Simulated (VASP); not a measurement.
PtS (space group P4_2/mmc): the band gap from VASP (plane waves, PAW) at several levels of theory. Gaps are without spin-orbit coupling. Each level names its cell: its own relaxed one, PBE's, or the starting one. A gap is the smallest over the k-mesh and a band path; hybrids may have named points in place of the path, and GW has the mesh alone.

```tsv
level	band gap (eV)	error against measurement (eV)
PBEsol (own cell)	0.46	-0.34
r2SCAN (own cell)	0.69	-0.11
```

Measured: 0.80 eV (as given by M. J. van Setten et al., Physical Review B (2017), arXiv:1709.07349).

The cell of the PBEsol (own cell) run:

```
PtS
1.0
    3.47518     0.00000     0.00000
    0.00000     3.47518     0.00000
    0.00000     0.00000     6.06610
Pt S
2 2
Direct
  0.50000   0.00000   0.50000
  0.00000   0.50000   0.00000
  0.00000   0.00000   0.75000
  0.00000   0.00000   0.25000
```

Only levels that ran to the end are used. Left out are those held back, those with too coarse a band path, GW runs whose mesh misses a band edge, hybrids' fits of cells that aren't cubic and levels without matching references; a question may draw on a part of the rest.

The structure comes from a computed database's PtS entry (P4_2/mmc).
